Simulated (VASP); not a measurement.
# NaSi16C16 (a cell with a defect) in VASP: notebook

The runs below take NaSi16C16 (a cell with a defect) through single point, with PBE.

Everything below comes from runs of VASP 6.6.1. Logs are shortened: lines on timing, memory, paths and dates and some standing lists are left out, and cuts for length are marked.

### Step 1. The crystal as given

The cell holds a defect, 33 atoms: a = 6.184 Å, b = 6.184 Å, c = 10.149 Å, α = 90.00°, β = 90.00°, γ = 120.00°.

### Step 2. Single point, PBE

INCAR

```
PREC = Accurate
ENCUT = 520
EDIFF = 1E-6
ISMEAR = 0
SIGMA = 0.02
LREAL = Auto
LASPH = True
NELM = 100
ALGO = Fast
ISIF = 2
LWAVE = False
LCHARG = False
GGA = PE
NELECT = 134.0
NBANDS = 90
```

KPOINTS

```
Automatic mesh
0
Gamma
  2 2 2
```

POSCAR

```
NaSi16C16
1.0
    6.1838730322      0.0000000000      0.0000000000
   -3.0919365161      5.3553911397      0.0000000000
    0.0000000000      0.0000000000     10.1485845858
Si C Na
16 16 1
Direct
    0.1671447726      0.3342898685      0.2485049988
    0.1734880067      0.3469763368      0.7436527662
    0.1671448897      0.8328553197      0.2485049988
    0.1734881367      0.8265119922      0.7436527662
    0.6666666411      0.3333334491      0.2550070877
    0.6666666411      0.3333334491      0.7420031765
    0.6657102684      0.8328553197      0.2485049988
    0.6530236938      0.8265119922      0.7436527662
    0.3312318121      0.1656161010      0.4974044368
    0.3563380078      0.1781692457      1.0064405449
    0.3333332874      0.6666668982      0.4920891143
    0.3333332874      0.6666668982      1.0044340582
    0.8343841220      0.1656161010      0.4974044368
    0.8218309093      0.1781692457      1.0064406434
    0.8343841759      0.6687685188      0.4974044368
    0.8218309379      0.6436620426      1.0064406434
    0.1661230918      0.3322465070      0.4352702549
    0.1753572196      0.3507144392      0.9401043977
    0.1661231487      0.8338769071      0.4352702549
    0.1753572406      0.8246430344      0.9401043977
    0.6666666411      0.3333334491      0.4403440659
    0.6666666411      0.3333334491      0.9304674874
    0.6677535967      0.8338769071      0.4352702549
    0.6492856322      0.8246430344      0.9401043977
    0.3373069299      0.1686536009      0.1893979386
    0.3304682645      0.1652342428      0.6868170572
    0.3333332874      0.6666668982      0.1893049207
    0.3333332874      0.6666668982      0.6789709384
    0.8313463424      0.1686536009      0.1893979386
    0.8347658114      0.1652342428      0.6868170572
    0.8313464893      0.6626931455      0.1893979386
    0.8347658474      0.6695318617      0.6868170572
   -0.0000000683      0.0000001867     -0.1163139539
```

Potentials or basis: VASP PAW PBE potentials, release 64 (Si, C, Na_pv).

Command:

```console
> cat potpaw_PBE.64/Si/POTCAR potpaw_PBE.64/C/POTCAR potpaw_PBE.64/Na_pv/POTCAR > POTCAR
> mpirun -np 1 vasp_std > vasp.out
```

OUTCAR:

```text
PREC = Accurate
   ENCUT = 520
   EDIFF = 1E-6
   ISMEAR = 0
   LREAL = Auto
   LASPH = True
   NELM = 100
   ISIF = 2
   GGA = PE
   NELECT = 134.0

 ion  position               nearest neighbor table
   1  0.167  0.334  0.249-  27 1.88  17 1.90  25 1.90  29 1.90  11 3.05  12 3.05  14 3.08  10 3.08
                             3 3.08   7 3.08  13 3.09   9 3.09   5 3.09   5 3.09   7 3.10   3 3.10
   2  0.173  0.347  0.744-  28 1.83  30 1.91  26 1.91  18 1.99  33 2.34   4 2.97   8 2.97  11 3.07
                            13 3.09   9 3.09   6 3.09   6 3.09
   3  0.167  0.833  0.249-  27 1.88  19 1.90  25 1.90  31 1.90  11 3.05  12 3.05  16 3.08  10 3.08
                             7 3.08   1 3.08  15 3.09   9 3.09   5 3.09   5 3.09   1 3.10   7 3.10
   4  0.173  0.827  0.744-  28 1.83  26 1.91  32 1.91  20 1.99  33 2.34   8 2.97   2 2.97  11 3.07
                            15 3.09   9 3.09   6 3.09   6 3.09
   5  0.667  0.333  0.255-  21 1.88  29 1.89  31 1.89  25 1.89  14 3.02  16 3.02  10 3.02   9 3.05
                            13 3.05  15 3.05   1 3.09   3 3.09   7 3.09   7 3.09   3 3.09   1 3.09
   6  0.667  0.333  0.742-  26 1.89  30 1.89  32 1.89  22 1.91   9 3.06  13 3.06  15 3.06   2 3.09
                             4 3.09   8 3.09   8 3.09   4 3.09   2 3.09
   7  0.666  0.833  0.249-  27 1.88  23 1.90  29 1.90  31 1.90  11 3.05  12 3.05  14 3.08  16 3.08
                             3 3.08   1 3.08  15 3.09  13 3.09   5 3.09   5 3.09   1 3.10   3 3.10
   8  0.653  0.827  0.744-  28 1.83  30 1.91  32 1.91  24 1.99  33 2.34   4 2.97   2 2.97  11 3.07
                            15 3.09  13 3.09   6 3.09   6 3.09
   9  0.331  0.166  0.497-  17 1.89  19 1.89  21 1.89  26 1.92   5 3.05   6 3.06  15 3.07  13 3.07
                             2 3.09   4 3.09   3 3.09   1 3.09  11 3.09  11 3.09  13 3.11  15 3.11
  10  0.356  0.178  0.006-  22 1.83  25 1.86  18 2.01  20 2.01  33 2.28  16 2.88  14 2.88   5 3.02
                             1 3.08   3 3.08  12 3.09  12 3.09
  11  0.333  0.667  0.492-  19 1.88  23 1.88  17 1.88  28 1.90   3 3.05   7 3.05   1 3.05   4 3.07
                             8 3.07   2 3.07  15 3.09   9 3.09  13 3.09  13 3.09   9 3.09  15 3.09
  12  0.333  0.667  0.004-  20 1.81  24 1.81  18 1.81  27 1.88   3 3.05   7 3.05   1 3.05  16 3.09
                            14 3.09  10 3.09  10 3.09  14 3.09  16 3.09
  13  0.834  0.166  0.497-  17 1.89  23 1.89  21 1.89  30 1.92   5 3.05   6 3.06  15 3.07   9 3.07
                             2 3.09   8 3.09   1 3.09   7 3.09  11 3.09  11 3.09   9 3.11  15 3.11
  14  0.822  0.178  0.006-  22 1.83  29 1.86  24 2.01  18 2.01  33 2.28  16 2.88  10 2.88   5 3.02
                             1 3.08   7 3.08  12 3.09  12 3.09
  15  0.834  0.669  0.497-  23 1.89  19 1.89  21 1.89  32 1.92   5 3.05   6 3.06  13 3.07   9 3.07
                             8 3.09   4 3.09   7 3.09   3 3.09  11 3.09  11 3.09   9 3.11  13 3.11
  16  0.822  0.644  0.006-  22 1.83  31 1.86  24 2.01  20 2.01  33 2.28  14 2.88  10 2.88   5 3.02
                             7 3.08   3 3.08  12 3.09  12 3.09
  17  0.166  0.332  0.435-  11 1.88  13 1.89   9 1.89   1 1.90
  18  0.175  0.351  0.940-  12 1.81  33 1.96   2 1.99  10 2.01  14 2.01
  19  0.166  0.834  0.435-  11 1.88  15 1.89   9 1.89   3 1.90
  20  0.175  0.825  0.940-  12 1.81  33 1.96   4 1.99  10 2.01  16 2.01
  21  0.667  0.333  0.440-   5 1.88   9 1.89  13 1.89  15 1.89
  22  0.667  0.333  0.930-  14 1.83  10 1.83  16 1.83   6 1.91
  23  0.668  0.834  0.435-  11 1.88  15 1.89  13 1.89   7 1.90
  24  0.649  0.825  0.940-  12 1.81  33 1.96   8 1.99  14 2.01  16 2.01
  25  0.337  0.169  0.189-  10 1.86   5 1.89   3 1.90   1 1.90
  26  0.330  0.165  0.687-   6 1.89   4 1.91   2 1.91   9 1.92
  27  0.333  0.667  0.189-  12 1.88   3 1.88   7 1.88   1 1.88
  28  0.333  0.667  0.679-   4 1.83   8 1.83   2 1.83  11 1.90
  29  0.831  0.169  0.189-  14 1.86   5 1.89   7 1.90   1 1.90
  30  0.835  0.165  0.687-   6 1.89   2 1.91   8 1.91  13 1.92
  31  0.831  0.663  0.189-  16 1.86   5 1.89   7 1.90   3 1.90
  32  0.835  0.670  0.687-   6 1.89   8 1.91   4 1.91  15 1.92
  33  1.000  0.000  0.884-  18 1.96  24 1.96  20 1.96  10 2.28  14 2.28  16 2.28   2 2.34   8 2.34
                             4 2.34

  LATTYP: Found a hexagonal cell.
 ALAT       =     6.1838730322
 C/A-ratio  =     1.6411372829

  Lattice vectors:

 A1 = (   6.1838730322,   0.0000000000,   0.0000000000)
 A2 = (  -3.0919365161,   5.3553911397,   0.0000000000)
 A3 = (   0.0000000000,   0.0000000000,  10.1485845858)

Analysis of symmetry for initial positions (statically):
=====================================================================
 Subroutine PRICEL returns:
 Original cell was already a primitive cell.

 Routine SETGRP: Setting up the symmetry group for a
 hexagonal supercell.

 Subroutine GETGRP returns: Found  6 space group operations
 (whereof  6 operations were pure point group operations)
 out of a pool of 24 trial point group operations.

The static configuration has the point symmetry C_3v.

Analysis of symmetry for dynamics (positions and initial velocities):
=====================================================================
 Subroutine PRICEL returns:
 Original cell was already a primitive cell.

 Routine SETGRP: Setting up the symmetry group for a
 hexagonal supercell.

 Subroutine GETGRP returns: Found  6 space group operations
 (whereof  6 operations were pure point group operations)
 out of a pool of 24 trial point group operations.

The dynamic configuration has the point symmetry C_3v.

[... 92 lines left out ...]

Automatic generation of k-mesh.
 Grid dimensions read from file:
 generate k-points for:    2    2    2

 Generating k-lattice:

  Cartesian coordinates                     Fractional coordinates (reciprocal lattice)
     0.080855476  0.046681931  0.000000000     0.500000000  0.000000000  0.000000000
     0.000000000  0.093363862  0.000000000     0.000000000  0.500000000  0.000000000
     0.000000000  0.000000000  0.049267954     0.000000000  0.000000000  0.500000000

  Length of vectors
     0.093363862  0.093363862  0.049267954

  Shift w.r.t. Gamma in fractional coordinates (k-lattice)
     0.000000000  0.000000000  0.000000000

 Subroutine IBZKPT returns following result:
 ===========================================

 Found      4 irreducible k-points:

 Following reciprocal coordinates:
            Coordinates               Weight
  0.000000  0.000000  0.000000      1.000000
  0.500000  0.000000  0.000000      3.000000
  0.000000  0.000000  0.500000      1.000000
  0.500000  0.000000  0.500000      3.000000
   k-points           NKPTS =      4   k-points in BZ     NKDIM =      4   number of bands    NBANDS=     90
   number of dos      NEDOS =    301   number of ions     NIONS =     33
   total plane-waves  NPLWV = 184320
   dimension x,y,z NGX =    48 NGY =   48 NGZ =   80
   dimension x,y,z NGXF=    96 NGYF=   96 NGZF=  160
   ions per type =              16  16   1
   NGX,Y,Z   is equivalent  to a cutoff of  12.90, 12.90, 13.10 a.u.
   NGXF,Y,Z  is equivalent  to a cutoff of  25.81, 25.81, 26.21 a.u.
 SYSTEM =  unknown system
   PREC   = accura    normal or accurate (medium, high low for compatibility)
   ISTART =      0    job   : 0-new  1-cont  2-samecut
   ICHARG =      2    charge: 1-file 2-atom 10-const
   ISPIN  =      1    spin polarized calculation?
   LNONCOLLINEAR =      F non collinear calculations
   LSORBIT =      F    spin-orbit coupling
   LASPH  =      T    aspherical Exc in radial PAW
   ENCUT  =  520.0 eV  38.22 Ry    6.18 a.u.  11.50 11.50 18.87*2*pi/ulx,y,z
   NELM   =    100;   NELMIN=  2; NELMDL= -5     # of ELM steps
   EDIFF  = 0.1E-05   stopping-criterion for ELM
   LREAL  =      T    real-space projection
   EDIFFG = 0.1E-04   stopping-criterion for IOM
   NSW    =      0    number of steps for IOM
   IBRION =     -1    ionic relax: 0-MD 1-quasi-New 2-CG
   NFREE  =      0    steps in history (QN), initial steepest desc. (CG)
   ISIF   =      2    stress and relaxation
   ISYM   =      2    0-nonsym 1-usesym 2-fastsym
   POTIM  = 0.5000    time-step for ionic-motion
   TEBEG  =    0.0;   TEEND  =   0.0 temperature during run
   PSTRESS=    0.0 pullay stress
   NELECT =     134.0000    total number of electrons
   NUPDOWN=      -1.0000    fix difference up-down
   EMIN   =  10.00;   EMAX   =-10.00  energy-range for DOS
   EFERMI =   0.00;   METHOD = LEGACY
   ISMEAR =     0;   SIGMA  =   0.02  broadening in eV -4-tet -1-fermi 0-gaus
   EFERMI_NEDOS =   21; number of points for ismear=-14 and -15
   IALGO  =     68    algorithm
   IMIX   =      4    mixing-type and parameters
     AMIX     =   0.40;   BMIX     =  1.00
     AMIX_MAG =   1.60;   BMIX_MAG =  1.00
  volume/ion in A,a.u.               =      10.18        68.73
  Fermi-wavevector in a.u.,A,eV,Ry     =   1.204918  2.276964 19.753298  1.451826
  Thomas-Fermi vector in A             =   2.340629
   LORBIT       =      0    0 simple, 1 ext, 2 COOP (PROOUT), +10 PAW based schemes
   GGA     = PE    functional components
   LHFCALC =     F    Hartree Fock is set to
   AEXX    =    0.0000 exact exchange contribution
   IVDW    =     0    specifies the selected vdW correction
   LEPSILON=     F    determine dielectric tensor
   LRPA    =     F    only Hartree local field effects (RPA)
 non-spin polarized calculation
 RMM-DIIS sequential band-by-band and
 Gauss-broadening in eV      SIGMA  =   0.02
  energy-cutoff  :      520.00
  volume of cell :      336.09
 maximum number of plane-waves:      9074
 NGX is ok and might be reduce to    48
   NGX = 23   NGY = 23   NGZ = 37

 number of electron     133.9999997 magnetization

 Free energy of the ion-electron system (eV)
  ---------------------------------------------------
  ext. energy  EPLUGINS =         0.00000000
  ---------------------------------------------------
  free energy    TOTEN  =      -243.80510696 eV

  energy without entropy =     -243.80510696  energy(sigma->0) =     -243.80510696

 E-fermi :   8.4712     XC(G=0): -11.3743

 val. band max:        8.3284685168   @ k =   0.0000   0.0000   0.0000
 cond. band min:      10.8020581222   @ k =   0.0000   0.0000   0.0000
 fundamental gap:      2.4735896054
 Fermi energy:         8.4712082247

 k-point     1 :       0.0000    0.0000    0.0000
  band No.  band energies     occupation
      1     -15.3005      2.00000
      2     -15.3005      2.00000
      3     -15.2683      2.00000
      4      -7.1455      2.00000
      5      -6.0509      2.00000
      6      -5.8768      2.00000
[... 317 lines left out ...]
     78      13.5612      0.00000
     79      13.6584      0.00000
 [bands above 79 left out]

------------------------ aborting loop because EDIFF is reached ----------------------------------------

  FORCE on cell =-STRESS in cart. coord.  units (eV):
  Direction    XX          YY          ZZ          XY          YZ          ZX
  --------------------------------------------------------------------------------------
  -------------------------------------------------------------------------------------
  Total       11.4944136     11.4944136      0.5129278      0.0000000      0.0000000      0.0000000
  in kB       54.7949034     54.7949034      2.4451731      0.0000000      0.0000000      0.0000000
  external PRESSURE =      37.3449933 kB  Pullay stress =       0.0000000 kB

 VOLUME and BASIS-vectors are now :
 -----------------------------------------------------------------------------
  energy-cutoff  :      520.00
  volume of cell :      336.09
      direct lattice vectors                 reciprocal lattice vectors
     6.183873032  0.000000000  0.000000000     0.161710953  0.093363862  0.000000000
    -3.091936516  5.355391140  0.000000000     0.000000000  0.186727724  0.000000000
     0.000000000  0.000000000 10.148584586     0.000000000  0.000000000  0.098535908

 POSITION                                       TOTAL-FORCE (eV/Angst)
 -----------------------------------------------------------------------------------
     -0.00000      1.79025      2.52197         0.000000     -0.055607      0.095207
     -0.00000      1.85819      7.54702        -0.000000      0.266545     -0.100906
     -1.54153      4.46027      2.52197        -0.048157      0.027804      0.095207
     -1.48269      4.42629      7.54702         0.230835     -0.133273     -0.100906
      3.09194      1.78513      2.58796         0.000000      0.000000      0.033144
      3.09194      1.78513      7.53028         0.000000      0.000000      0.415374
[... 25 lines left out ...]
      3.09194      3.58560      6.97022         0.000000     -0.011206      0.106396
      6.18387      0.00000      8.96816         0.000000      0.000000     -3.922861
 -----------------------------------------------------------------------------------
    total drift:                                0.003269     -0.003929     -0.025093

  FREE ENERGIE OF THE ION-ELECTRON SYSTEM (eV)
  ---------------------------------------------------
  free  energy   TOTEN  =      -243.8051069603 eV

  energy  without entropy=     -243.8051069603  energy(sigma->0) =     -243.80510696
```

It took 2.1 min on 1 thread of Intel Xeon 6975P-C (Granite Rapids), shared host; peak memory 0.45 GiB.

Results:

```yaml
Free_energy: -243.8051 eV
Largest_force: 3.923 eV/Å
Band_gap_on_the_k_mesh: 2.47 eV, direct
```

Forces in eV/Å, atoms in the order of the input:
```
Si   0.000 -0.056  0.095
Si   0.000  0.267 -0.101
Si  -0.048  0.028  0.095
Si   0.231 -0.133 -0.101
Si   0.000  0.000  0.033
Si   0.000  0.000  0.415
Si   0.048  0.028  0.095
Si  -0.231 -0.133 -0.101
Si   0.028  0.016  0.065
Si  -0.447 -0.258  0.149
Si   0.000  0.000 -0.089
Si   0.000  0.000  0.239
Si  -0.028  0.016  0.065
Si   0.447 -0.258  0.149
Si   0.000 -0.032  0.065
Si   0.000  0.516  0.149
C    0.000 -0.002  0.116
C    0.000 -0.154  0.314
C   -0.001  0.001  0.116
C   -0.133  0.077  0.314
C    0.000  0.000  0.080
C    0.000  0.000  0.442
C    0.001  0.001  0.116
C    0.133  0.077  0.314
C   -0.029 -0.017  0.169
C    0.010  0.006  0.106
C    0.000  0.000  0.142
C    0.000  0.000 -0.081
C    0.029 -0.017  0.169
C   -0.010  0.006  0.106
C    0.000  0.033  0.169
C    0.000 -0.011  0.106
Na   0.000  0.000 -3.923
```

Caveat: the k mesh is coarse (spacing up to 0.59 Å⁻¹), so the values aren't converged; the cell carries a net charge on a neutralising background, which shifts energy and pressure; the cell is charged against a uniform background, so pressure and absolute levels hang on convention.

### Step 3. Single point, PBE

Edit INCAR of step 2 so:

```diff
@@ -2,3 +2,3 @@
 ENCUT = 520
-EDIFF = 1E-6
+EDIFF = 1E-7
 ISMEAR = 0
@@ -13,3 +13,3 @@
 GGA = PE
+NBANDS = 90
 NELECT = 134.0
-NBANDS = 90
```

KPOINTS

```
regular mesh
0
Gamma
  2 2 2
```

POSCAR

```
NaSi16C16
1.0
    6.1838730322      0.0000000000      0.0000000000
   -3.0919365161      5.3553911397      0.0000000000
    0.0000000000      0.0000000000     10.1485845858
Si C Na
16 16 1
Direct
    0.1662638778      0.3325267854      0.2497908924
    0.1775133646      0.3550267292      0.7402019401
    0.1662637918      0.8337374215      0.2497908924
    0.1775129520      0.8224876363      0.7402016445
    0.6666657392      0.3333332624      0.2522188172
    0.6666666411      0.3333334491      0.7494247041
    0.6674741832      0.8337372348      0.2497908924
    0.6449719969      0.8224861425      0.7402027284
    0.3339776806      0.1669887365      0.4980395992
    0.3432015325      0.1716010980      1.0051351411
    0.3333335858      0.6666665248      0.4876925406
    0.3333333808      0.6666670850      1.0050907014
    0.8330114858      0.1669879896      0.4980399934
    0.8283997471      0.1716014715      1.0051357324
    0.8330115404      0.6660232478      0.4980397963
    0.8283996891      0.6567988982      1.0051355353
    0.1655938304      0.3311870139      0.4366335978
    0.1718242810      0.3436479152      0.9390407026
    0.1655939278      0.8344064669      0.4366336963
    0.1718239385      0.8281772301      0.9390404070
    0.6666671262      0.3333334491      0.4384642964
    0.6666669895      0.3333338226      0.9377455466
    0.6688133477      0.8344064669      0.4366335978
    0.6563518545      0.8281762964      0.9390410968
    0.3344565581      0.1672284949      0.1896401398
    0.3332221953      0.1666113598      0.6870722652
    0.3333338659      0.6666670850      0.1910616189
    0.3333325472      0.6666667115      0.6739243234
    0.8327718883      0.1672290551      0.1896403369
    0.8333880706      0.1666107996      0.6870726593
    0.8327720804      0.6655433575      0.1896402384
    0.8333878969      0.6667772543      0.6870723637
   -0.0000015488     -0.0000001867     -0.1548706607
```

Potentials or basis: VASP PAW PBE potentials, release 64 (Si, C, Na_pv).

Command:

```console
> cat potpaw_PBE.64/Si/POTCAR potpaw_PBE.64/C/POTCAR potpaw_PBE.64/Na_pv/POTCAR > POTCAR
> mpirun -np 1 vasp_std > vasp.out
```

Wall time 2.8 min (1 thread of Intel Xeon 6975P-C (Granite Rapids), shared host); peak memory 0.46 GiB.

It converged, with:

| Quantity | Value |
| --- | --- |
| Free energy | -244.7843 eV |
| Largest force | 0.050 eV/Å |
| Band gap on the k mesh | 2.47 eV, direct |

Forces on the atoms (eV/Å):
```
Si   0.000  0.000  0.003
Si   0.000  0.038 -0.019
Si   0.000  0.000  0.003
Si   0.033 -0.019 -0.019
Si   0.000  0.000  0.000
Si   0.000  0.000  0.004
Si   0.000  0.000  0.003
Si  -0.033 -0.019 -0.019
Si   0.001  0.000  0.003
Si   0.009  0.005  0.007
Si   0.000  0.000  0.014
Si   0.000  0.000  0.000
Si  -0.001  0.000  0.003
Si  -0.009  0.005  0.007
Si   0.000 -0.001  0.003
Si   0.000 -0.010  0.007
C    0.000  0.010  0.001
C    0.000  0.043  0.024
C    0.008 -0.005  0.001
C    0.038 -0.022  0.024
C    0.000  0.000  0.007
C    0.000  0.000 -0.004
C   -0.008 -0.005  0.001
C   -0.038 -0.022  0.024
C   -0.004 -0.003 -0.009
C    0.005  0.003 -0.007
C    0.000  0.000 -0.007
C    0.000  0.000 -0.002
C    0.004 -0.003 -0.009
C   -0.005  0.003 -0.007
C    0.000  0.005 -0.009
C    0.000 -0.006 -0.007
Na   0.000  0.000 -0.026
```

Levels at points of the mesh, in eV from the valence-band top:
```csv
k point,band 63,band 64,band 65,band 66,band 67,band 68,band 69,band 70,band 71,band 72
"(0.00, 0.00, 0.00)",-0.66,-0.66,-0.08,0.00,0.00,2.47,2.47,2.84,3.09,3.09
"(0.50, 0.00, 0.00)",-1.56,-1.01,-0.95,-0.68,-0.58,3.12,3.24,3.84,3.97,4.23
"(0.00, 0.00, 0.50)",-1.10,-0.31,-0.31,-0.16,-0.16,2.63,2.63,3.00,3.00,3.03
"(0.50, 0.00, 0.50)",-1.20,-1.14,-1.00,-0.91,-0.86,3.59,3.68,3.80,3.90,3.93
```

Caveat: the k mesh is coarse (spacing up to 0.59 Å⁻¹), so the values aren't converged; the cell carries a net charge on a neutralising background, which shifts energy and pressure; the cell is charged against a uniform background, so pressure and absolute levels hang on convention. A hybrid or GW would open this gap; PBE tends to underestimate it.

(Part 1 of 2 ends here.)
